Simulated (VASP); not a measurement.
## Ti3Pt: the relaxed cell at several levels

Aim: relax Ti3Pt at several levels and hold each cell against experiment. The levels: LDA, PBEsol, r2SCAN, r2SCAN + rVV10, rev-vdW-DF2, optB88-vdW and BLYP + D3(BJ). The start is a cell from a database of measured crystal structures.

Program: VASP 6.6.1. Level of theory: LDA; plane waves and PAW (Ti_sv, Pt), in the first sound run; inputs show where later runs differ. Results are calculated unless marked as measured.

### Step 1. The starting structure

Before any relaxation, the start is as follows. It takes space group Pm-3n (No. 223, cubic). The conventional cell has a = 5.030 Å, b = 5.030 Å, c = 5.030 Å, α = 90.00°, β = 90.00°, γ = 90.00°. Nearest to Ti lie 2 Ti at 2.51 to 2.52 Å and 4 Pt at 2.81 Å. Nearest to Pt lie 12 Ti at 2.81 Å. Farther neighbours are not listed.

### Step 2. Relaxation with LDA

Properties are meant for the cell that this level of theory prefers, so cell and atoms are relaxed first (ISIF = 3) until forces and stress are small; EDIFFG sets the threshold. LDA, the lowest rung, knows the local density alone.

File INCAR:

```
SYSTEM = Ti3Pt
PREC = Accurate
ENCUT = 520
EDIFF = 1E-06
NELM = 100
ISMEAR = -1
SIGMA = 0.05
LREAL = .FALSE.
ALGO = Normal
GGA = CA
NBANDS = 57
LASPH = .TRUE.
LORBIT = 11
LWAVE = .FALSE.
LCHARG = .FALSE.
KPAR = 8
IBRION = 2
NSW = 60
ISIF = 3
EDIFFG = -0.01
```

File POSCAR:

```
Ti3Pt
1.0
    5.0300000000      0.0000000000      0.0000000000
    0.0000000000      5.0300000000      0.0000000000
    0.0000000000      0.0000000000      5.0300000000
Ti Pt
6 2
Direct
    0.2500000000      0.0000000000      0.5000000000
    0.5000000000      0.7500000000      0.0000000000
    0.7500000000      0.0000000000      0.5000000000
    0.5000000000      0.2500000000      0.0000000000
    0.0000000000      0.5000000000      0.7500000000
    0.0000000000      0.5000000000      0.2500000000
    0.0000000000      0.0000000000      0.0000000000
    0.5000000000      0.5000000000      0.5000000000
```

File KPOINTS:

```
Automatic mesh
0
Gamma
4 4 4
0 0 0
```

PAW data sets: Ti_sv and Pt (PBE family, release 64).

The run is started by

```sh
$ mpirun -np 8 vasp_std
```

The program printed:

```text
[banner, memory and clock lines left out]
running    8 mpi-ranks, on    1 nodes
 distrk:  each k-point on    1 cores,    8 groups
 distr:  one band on    1 cores,    1 groups

 POSCAR found type information on POSCAR TiPt
 POSCAR found :  2 types and       8 ions
|                                                                             |
|           W    W    AA    RRRRR   N    N  II  N    N   GGGG   !!!           |
|           W    W   A  A   R    R  NN   N  II  NN   N  G    G  !!!           |
|           W    W  A    A  R    R  N N  N  II  N N  N  G       !!!           |
|           W WW W  AAAAAA  RRRRR   N  N N  II  N  N N  G  GGG   !            |
|           WW  WW  A    A  R   R   N   NN  II  N   NN  G    G                |
|           W    W  A    A  R    R  N    N  II  N    N   GGGG   !!!           |
|                                                                             |
|     For optimal performance we recommend to set                             |
|       NCORE = 2 up to number-of-cores-per-socket                            |
|     NCORE specifies how many cores store one orbital (NPAR=cpu/NCORE).      |
|     This setting can greatly improve the performance of VASP for DFT.       |
|     The default, NCORE=1 might be grossly inefficient on modern             |
|     multi-core architectures or massively parallel machines. Do your        |
|     Unfortunately you need to use the default for GW and RPA                |
|     calculations (for HF NCORE is supported but not extensively tested      |
|     yet).                                                                   |
|                                                                             |

|                                                                             |
|               ----> ADVICE to this user running VASP <----                  |
|                                                                             |
|     You enforced a specific xc type in the INCAR file but a different       |
|     [... a line on the potential file left out ...]
|     I HOPE YOU KNOW WHAT YOU ARE DOING!                                     |
|                                                                             |

 LDA part: xc-table for (Slater(with rela. corr.)+CA(PZ))
 , standard interpolation
 POSCAR, INCAR and KPOINTS ok, starting setup
 FFT: planning ... GRIDC
 FFT: planning ... GRID_SOFT
 FFT: planning ... GRID
 WAVECAR not read
 entering main loop
       N       E                     dE             d eps       ncg     rms          rms(c)
DAV:   1     0.128765109322E+04    0.12877E+04   -0.44850E+04  1156   0.198E+03
DAV:   2     0.106293861540E+03   -0.11814E+04   -0.11504E+04  1140   0.606E+02
DAV:   3    -0.585314337071E+02   -0.16483E+03   -0.15824E+03  1704   0.193E+02
DAV:   4    -0.793549207646E+02   -0.20823E+02   -0.20349E+02  1712   0.614E+01
DAV:   5    -0.808316534785E+02   -0.14767E+01   -0.14721E+01  1743   0.142E+01    0.274E+01
DAV:   6    -0.723690322532E+02    0.84626E+01   -0.28393E+01  1426   0.334E+01    0.685E+00
DAV:   7    -0.720098329075E+02    0.35920E+00   -0.34765E+00  1576   0.848E+00    0.336E+00
DAV:   8    -0.720164046561E+02   -0.65717E-02   -0.51395E-01  1630   0.474E+00    0.137E+00
DAV:   9    -0.720091879690E+02    0.72167E-02   -0.15963E-01  1496   0.186E+00    0.604E-01
DAV:  10    -0.720080070479E+02    0.11809E-02   -0.35870E-02  1518   0.821E-01    0.300E-01
DAV:  11    -0.720085775536E+02   -0.57051E-03   -0.36131E-03  1768   0.302E-01    0.110E-01
DAV:  12    -0.720085329934E+02    0.44560E-04   -0.52095E-04  1472   0.119E-01    0.332E-02
DAV:  13    -0.720085136492E+02    0.19344E-04   -0.68244E-05  1456   0.470E-02    0.954E-03
DAV:  14    -0.720085132900E+02    0.35918E-06   -0.65341E-06  1192   0.169E-02
   1 F= -.72008513E+02 E0= -.71966699E+02  d E =-.720085E+02
 curvature:   0.00 expect dE= 0.000E+00 dE for cont linesearch  0.000E+00
 trial: gam= 0.00000 g(F)=  0.724E-49 g(S)=  0.987E+00 ort = 0.000E+00 (trialstep = 0.100E+01)
 search vector abs. value=  0.987E+00
 bond charge predicted
       N       E                     dE             d eps       ncg     rms          rms(c)
DAV:   1    -0.909797350971E+02   -0.18971E+02   -0.49915E+02  1388   0.160E+02    0.393E+01
DAV:   2    -0.731229190937E+02    0.17857E+02   -0.79819E+01  1372   0.585E+01    0.140E+01
DAV:   3    -0.713217770143E+02    0.18011E+01   -0.18576E+01  1420   0.220E+01    0.641E+00
DAV:   4    -0.713485258771E+02   -0.26749E-01   -0.47416E+00  1484   0.109E+01    0.323E+00
DAV:   5    -0.715044136684E+02   -0.15589E+00   -0.69622E-01  1663   0.283E+00    0.142E+00
DAV:   6    -0.716244700564E+02   -0.12006E+00   -0.26937E-01  1730   0.133E+00    0.125E+00
DAV:   7    -0.717344034814E+02   -0.10993E+00   -0.11595E-01  1496   0.135E+00    0.615E-01
DAV:   8    -0.717514699818E+02   -0.17067E-01   -0.89006E-02  1809   0.819E-01    0.269E-01
DAV:   9    -0.717557178106E+02   -0.42478E-02   -0.90592E-03  1398   0.391E-01    0.101E-01
DAV:  10    -0.717558855479E+02   -0.16774E-03   -0.27685E-03  1743   0.154E-01    0.326E-02
DAV:  11    -0.717559329206E+02   -0.47373E-04   -0.13774E-04  1437   0.546E-02    0.682E-03
DAV:  12    -0.717559405472E+02   -0.76266E-05   -0.50236E-05  1417   0.193E-02    0.400E-03
DAV:  13    -0.717559405251E+02    0.22113E-07   -0.12509E-06   863   0.669E-03
   2 F= -.71755941E+02 E0= -.71721364E+02  d E =0.252573E+00
[...]
3 F= -.72221902E+02 E0= -.72183153E+02  d E =-.213388E+00
 curvature:  -0.19 expect dE=-0.104E-03 dE for cont linesearch -0.104E-03
 ZBRENT: interpolating
 opt :   0.4210  next Energy=   -72.221999 (dE=-0.213E+00)
 bond charge predicted
       N       E                     dE             d eps       ncg     rms          rms(c)
DAV:   1    -0.722233345095E+02   -0.14336E-02   -0.35150E-02  1408   0.143E+00    0.297E-01
DAV:   2    -0.722221033097E+02    0.12312E-02   -0.65280E-03  1466   0.513E-01    0.114E-01
DAV:   3    -0.722219613101E+02    0.14200E-03   -0.11614E-03  1441   0.167E-01    0.401E-02
DAV:   4    -0.722219719067E+02   -0.10597E-04   -0.30569E-04  1498   0.848E-02    0.197E-02
DAV:   5    -0.722219814123E+02   -0.95056E-05   -0.37256E-05  1305   0.221E-02    0.964E-03
DAV:   6    -0.722219964201E+02   -0.15008E-04   -0.48169E-05  1350   0.187E-02    0.128E-02
DAV:   7    -0.722219995541E+02   -0.31340E-05   -0.51767E-06   938   0.999E-03    0.529E-03
DAV:   8    -0.722220007691E+02   -0.12151E-05   -0.43537E-06  1025   0.949E-03    0.136E-03
DAV:   9    -0.722220007349E+02    0.34273E-07   -0.50073E-07   583   0.416E-03
   4 F= -.72222001E+02 E0= -.72183310E+02  d E =-.213487E+00
 curvature:  -0.18 expect dE=-0.150E-05 dE for cont linesearch -0.150E-05
 trial: gam=-0.00291 g(F)=  0.214E-49 g(S)=  0.842E-05 ort = 0.288E-02 (trialstep = 0.884E+00)
 search vector abs. value=  0.172E-09
 reached required accuracy - stopping structural energy minimisation
```

Elapsed: 38 s, on 8 MPI ranks of Intel Xeon 6975P-C (Granite Rapids), shared host; peak memory 2.2 GiB; 4.1 min of CPU time.

Lines that name or quote the potential files are left out of all logs, and their timing lines are given in words.

Parts of OUTCAR (step 2):

```text
ion  position               nearest neighbor table
   1  0.250  0.000  0.500-   3 2.52   3 2.52   8 2.81   7 2.81   8 2.81   7 2.81
   2  0.500  0.750  0.000-   4 2.52   4 2.52   8 2.81   8 2.81   7 2.81   7 2.81
   3  0.750  0.000  0.500-   1 2.52   1 2.52   8 2.81   7 2.81   8 2.81   7 2.81
   4  0.500  0.250  0.000-   2 2.52   2 2.52   8 2.81   8 2.81   7 2.81   7 2.81
   5  0.000  0.500  0.750-   6 2.52   6 2.52   8 2.81   7 2.81   7 2.81   8 2.81
   6  0.000  0.500  0.250-   5 2.52   5 2.52   8 2.81   7 2.81   7 2.81   8 2.81
   7  0.000  0.000  0.000-   1 2.81   2 2.81   3 2.81   4 2.81   5 2.81   6 2.81   1 2.81   3 2.81
                             5 2.81   6 2.81   2 2.81   4 2.81
   8  0.500  0.500  0.500-   1 2.81   2 2.81   3 2.81   4 2.81   5 2.81   6 2.81   2 2.81   4 2.81
                             1 2.81   3 2.81   5 2.81   6 2.81

  LATTYP: Found a simple cubic cell.
 ALAT       =     5.0300000000

 Subroutine GETGRP returns: Found 48 space group operations
 (whereof 24 operations were pure point group operations)

The static configuration has the point symmetry T_h .
 The point group associated with its full space group is O_h .

 Found     10 irreducible k-points:

   k-points           NKPTS =     10   k-points in BZ     NKDIM =     10   number of bands    NBANDS=     57

   dimension x,y,z NGX =    40 NGY =   40 NGZ =   40
   dimension x,y,z NGXF=    80 NGYF=   80 NGZF=   80

   ENCUT  =  520.0 eV  38.22 Ry    6.18 a.u.   9.35  9.35  9.35*2*pi/ulx,y,z

   NELECT =      92.0000    total number of electrons

 k-points in reciprocal lattice and weights: Automatic mesh
   0.00000000  0.00000000  0.00000000       0.016
   0.25000000  0.00000000  0.00000000       0.094
   0.50000000  0.00000000  0.00000000       0.047
   0.25000000  0.25000000  0.00000000       0.188
   0.50000000  0.25000000  0.00000000       0.188
   0.50000000  0.50000000  0.00000000       0.047
   0.25000000  0.25000000  0.25000000       0.125
   0.50000000  0.25000000  0.25000000       0.188
   0.50000000  0.50000000  0.25000000       0.094
   0.50000000  0.50000000  0.50000000       0.016

 average (electrostatic) potential at core
       1 -69.8250       2 -69.8250       3 -69.8250       4 -69.8250       5 -69.8250
       6 -69.8250       7 -64.5406       8 -64.5406

 E-fermi :   9.7881

 k-point     1 :       0.0000    0.0000    0.0000
  band No.  band energies     occupation
    ...
     45       9.0645      2.00000
     46       9.0645      2.00000
     47       9.3455      1.99971
     48       9.3987      1.99917
     49       9.3987      1.99917
     50      10.9063      0.00000
     51      10.9063      0.00000
     52      11.2442      0.00000
     53      11.2442      0.00000
     54      11.2442      0.00000
    ...

 k-point     2 :       0.2500    0.0000    0.0000
  band No.  band energies     occupation
    ...
     44       9.1485      1.99999
     45       9.4722      1.99640
     46       9.4722      1.99640
     47       9.4868      1.99518
     48       9.7821      1.05954
     49       9.8663      0.34599
     50      10.6928      0.00000
     51      11.0905      0.00000
     52      11.1441      0.00000
     53      11.1715      0.00000
    ...

 k-point     3 :       0.5000    0.0000    0.0000
  band No.  band energies     occupation
    ...
     40       8.6219      2.00000
     41       8.7287      2.00000
     42       8.7287      2.00000
     43       9.1636      1.99999
     44       9.1636      1.99999
     45      10.0004      0.02820
     46      10.0004      0.02820
     47      10.0876      0.00499
     48      10.0876      0.00499
     49      10.6230      0.00000
    ...

  Total       -0.0215724     -0.0215724     -0.0215724      0.0000000      0.0000000     -0.0000000
  in kB       -0.2874500     -0.2874500     -0.2874500      0.0000000      0.0000000     -0.0000000
  external PRESSURE =      -0.2874500 kB  Pullay stress =       0.0000000 kB

  energy-cutoff  :      520.00
  volume of cell :      120.24
      direct lattice vectors                 reciprocal lattice vectors
     4.935701682  0.000000000 -0.000000000     0.202605438 -0.000000000  0.000000000
     0.000000000  4.935701682  0.000000000    -0.000000000  0.202605438 -0.000000000
    -0.000000000  0.000000000  4.935701682     0.000000000 -0.000000000  0.202605438

 POSITION                                       TOTAL-FORCE (eV/Angst)
 -----------------------------------------------------------------------------------
      1.23393      0.00000      2.46785        -0.000000     -0.000000     -0.000000
      2.46785      3.70178      0.00000        -0.000000     -0.000000      0.000000
      3.70178      4.93570      2.46785         0.000000      0.000000      0.000000
      2.46785      1.23393      4.93570         0.000000      0.000000     -0.000000
     -0.00000      2.46785      3.70178        -0.000000     -0.000000     -0.000000
      4.93570      2.46785      1.23393         0.000000      0.000000      0.000000
      4.93570      0.00000     -0.00000        -0.000000      0.000000     -0.000000
      2.46785      2.46785      2.46785        -0.000000      0.000000     -0.000000
 -----------------------------------------------------------------------------------
    total drift:                                0.000000     -0.000000     -0.000000

  FREE ENERGIE OF THE ION-ELECTRON SYSTEM (eV)
  ---------------------------------------------------
  free  energy   TOTEN  =       -72.2220007349 eV

  energy  without entropy=      -72.1446185372  energy(sigma->0) =      -72.18330964

 reached required accuracy - stopping structural energy minimisation

 total charge
# of ion       s       p       d       tot
------------------------------------------
    1        2.247   6.152   2.022  10.421
    2        2.247   6.152   2.022  10.421
    3        2.247   6.152   2.022  10.421
    4        2.247   6.152   2.022  10.421
    5        2.247   6.152   2.022  10.421
    6        2.247   6.152   2.022  10.421
    7        0.833   0.799   7.911   9.543
    8        0.833   0.799   7.911   9.543
--------------------------------------------------
tot         15.147  38.511  27.955  81.613

[... 3 further parts left out ...]
```

CONTCAR:

```
Ti3Pt
   1.00000000000000
     4.9357016815146251    0.0000000000000000   -0.0000000000000000
     0.0000000000000000    4.9357016815146251    0.0000000000000000
    -0.0000000000000000    0.0000000000000000    4.9357016815146251
  Ti              Pt
     6     2
Direct
     0.2500000000000000    0.0000000000000000    0.5000000000000000
     0.5000000000000000    0.7500000000000000    0.0000000000000000
     0.7500000000000000    1.0000000000000000    0.5000000000000000
     0.5000000000000000    0.2500000000000000    1.0000000000000000
     0.0000000000000000    0.5000000000000000    0.7500000000000000
     1.0000000000000000    0.5000000000000000    0.2500000000000000
     1.0000000000000000    0.0000000000000000    0.0000000000000000
     0.5000000000000000    0.5000000000000000    0.5000000000000000
```

The k-mesh is coarse for a metal. The PAW data sets were made with PBE, though LDA sets exist; this is a small mismatch. The run keeps the 48 symmetry operations of its start, so it cannot find a distortion of lower symmetry.

The steps of the relaxation:

```csv
step,energy less that of the first step (eV),largest force (eV/Å),pressure (GPa),volume (Å³)
1,0.0000,0.0000,-9.30,127.26
2,0.2526,0.0000,17.35,111.01
3,-0.2134,0.0000,-0.23,120.38
4,-0.2135,0.0000,-0.03,120.24
```

```csv
"conventional cell, symmetrised",before,after,change
a (Å),5.030,4.936,-1.9 %
b (Å),5.030,4.936,-1.9 %
c (Å),5.030,4.936,-1.9 %
volume (Å³/atom),15.91,15.03,-5.5 %
```

The relaxed structure:

```cif
data_structure
_symmetry_space_group_name_H-M 'P 1'
_symmetry_Int_Tables_number 1
_cell_length_a 4.9357
_cell_length_b 4.9357
_cell_length_c 4.9357
_cell_angle_alpha 90.000
_cell_angle_beta 90.000
_cell_angle_gamma 90.000
_cell_volume 120.24
loop_
_atom_site_label
_atom_site_type_symbol
_atom_site_fract_x
_atom_site_fract_y
_atom_site_fract_z
_atom_site_occupancy
Ti1 Ti 0.25000 0.00000 0.50000 1
Ti2 Ti 0.50000 0.75000 0.00000 1
Ti3 Ti 0.75000 0.00000 0.50000 1
Ti4 Ti 0.50000 0.25000 0.00000 1
Ti5 Ti 0.00000 0.50000 0.75000 1
Ti6 Ti 0.00000 0.50000 0.25000 1
Pt7 Pt 0.00000 0.00000 0.00000 1
Pt8 Pt 0.50000 0.50000 0.50000 1
```

Numbers from this step:

```yaml
electrons: 92
bands: 57
irreducible_k_points: 10
symmetry_operations: 48
free_energy_toten: -72.2220 eV
energy_at_zero_smearing: -72.1833 eV
fermi_energy: 9.788 eV
pressure: -0.02875 GPa
metallic: yes
scf_cycles_over_all_ionic_steps: 48
```

It ends with forces that vanish by symmetry and a pressure of -0.03 GPa. The volume lies -5.5 % from that of the database's start, which holds the thermal and zero-point expansion of its experiment. LDA is known to overbind. The conventional cell has a = 4.936 Å.

[end of part 1 of 3]

[Lines on the potential files, build, host, timing and source positions are cut from VASP's logs without a mark.]

[Logs are printed without paths, hosts, clocks, repeated set-up lines and the standing remarks that a program may print on its own settings, such as how far it seeks lower states.]

[Hosts, paths, dates, database ids (printed as entryN), source tags and the programs' standing remarks are cut or masked in the printed files.]

[A measured line is paired with the nearest computed mode of its activity, which favours agreement.]

[In band tables of VASP the shares of atoms and orbitals are scaled to a sum of 1 inside the atoms' spheres.]
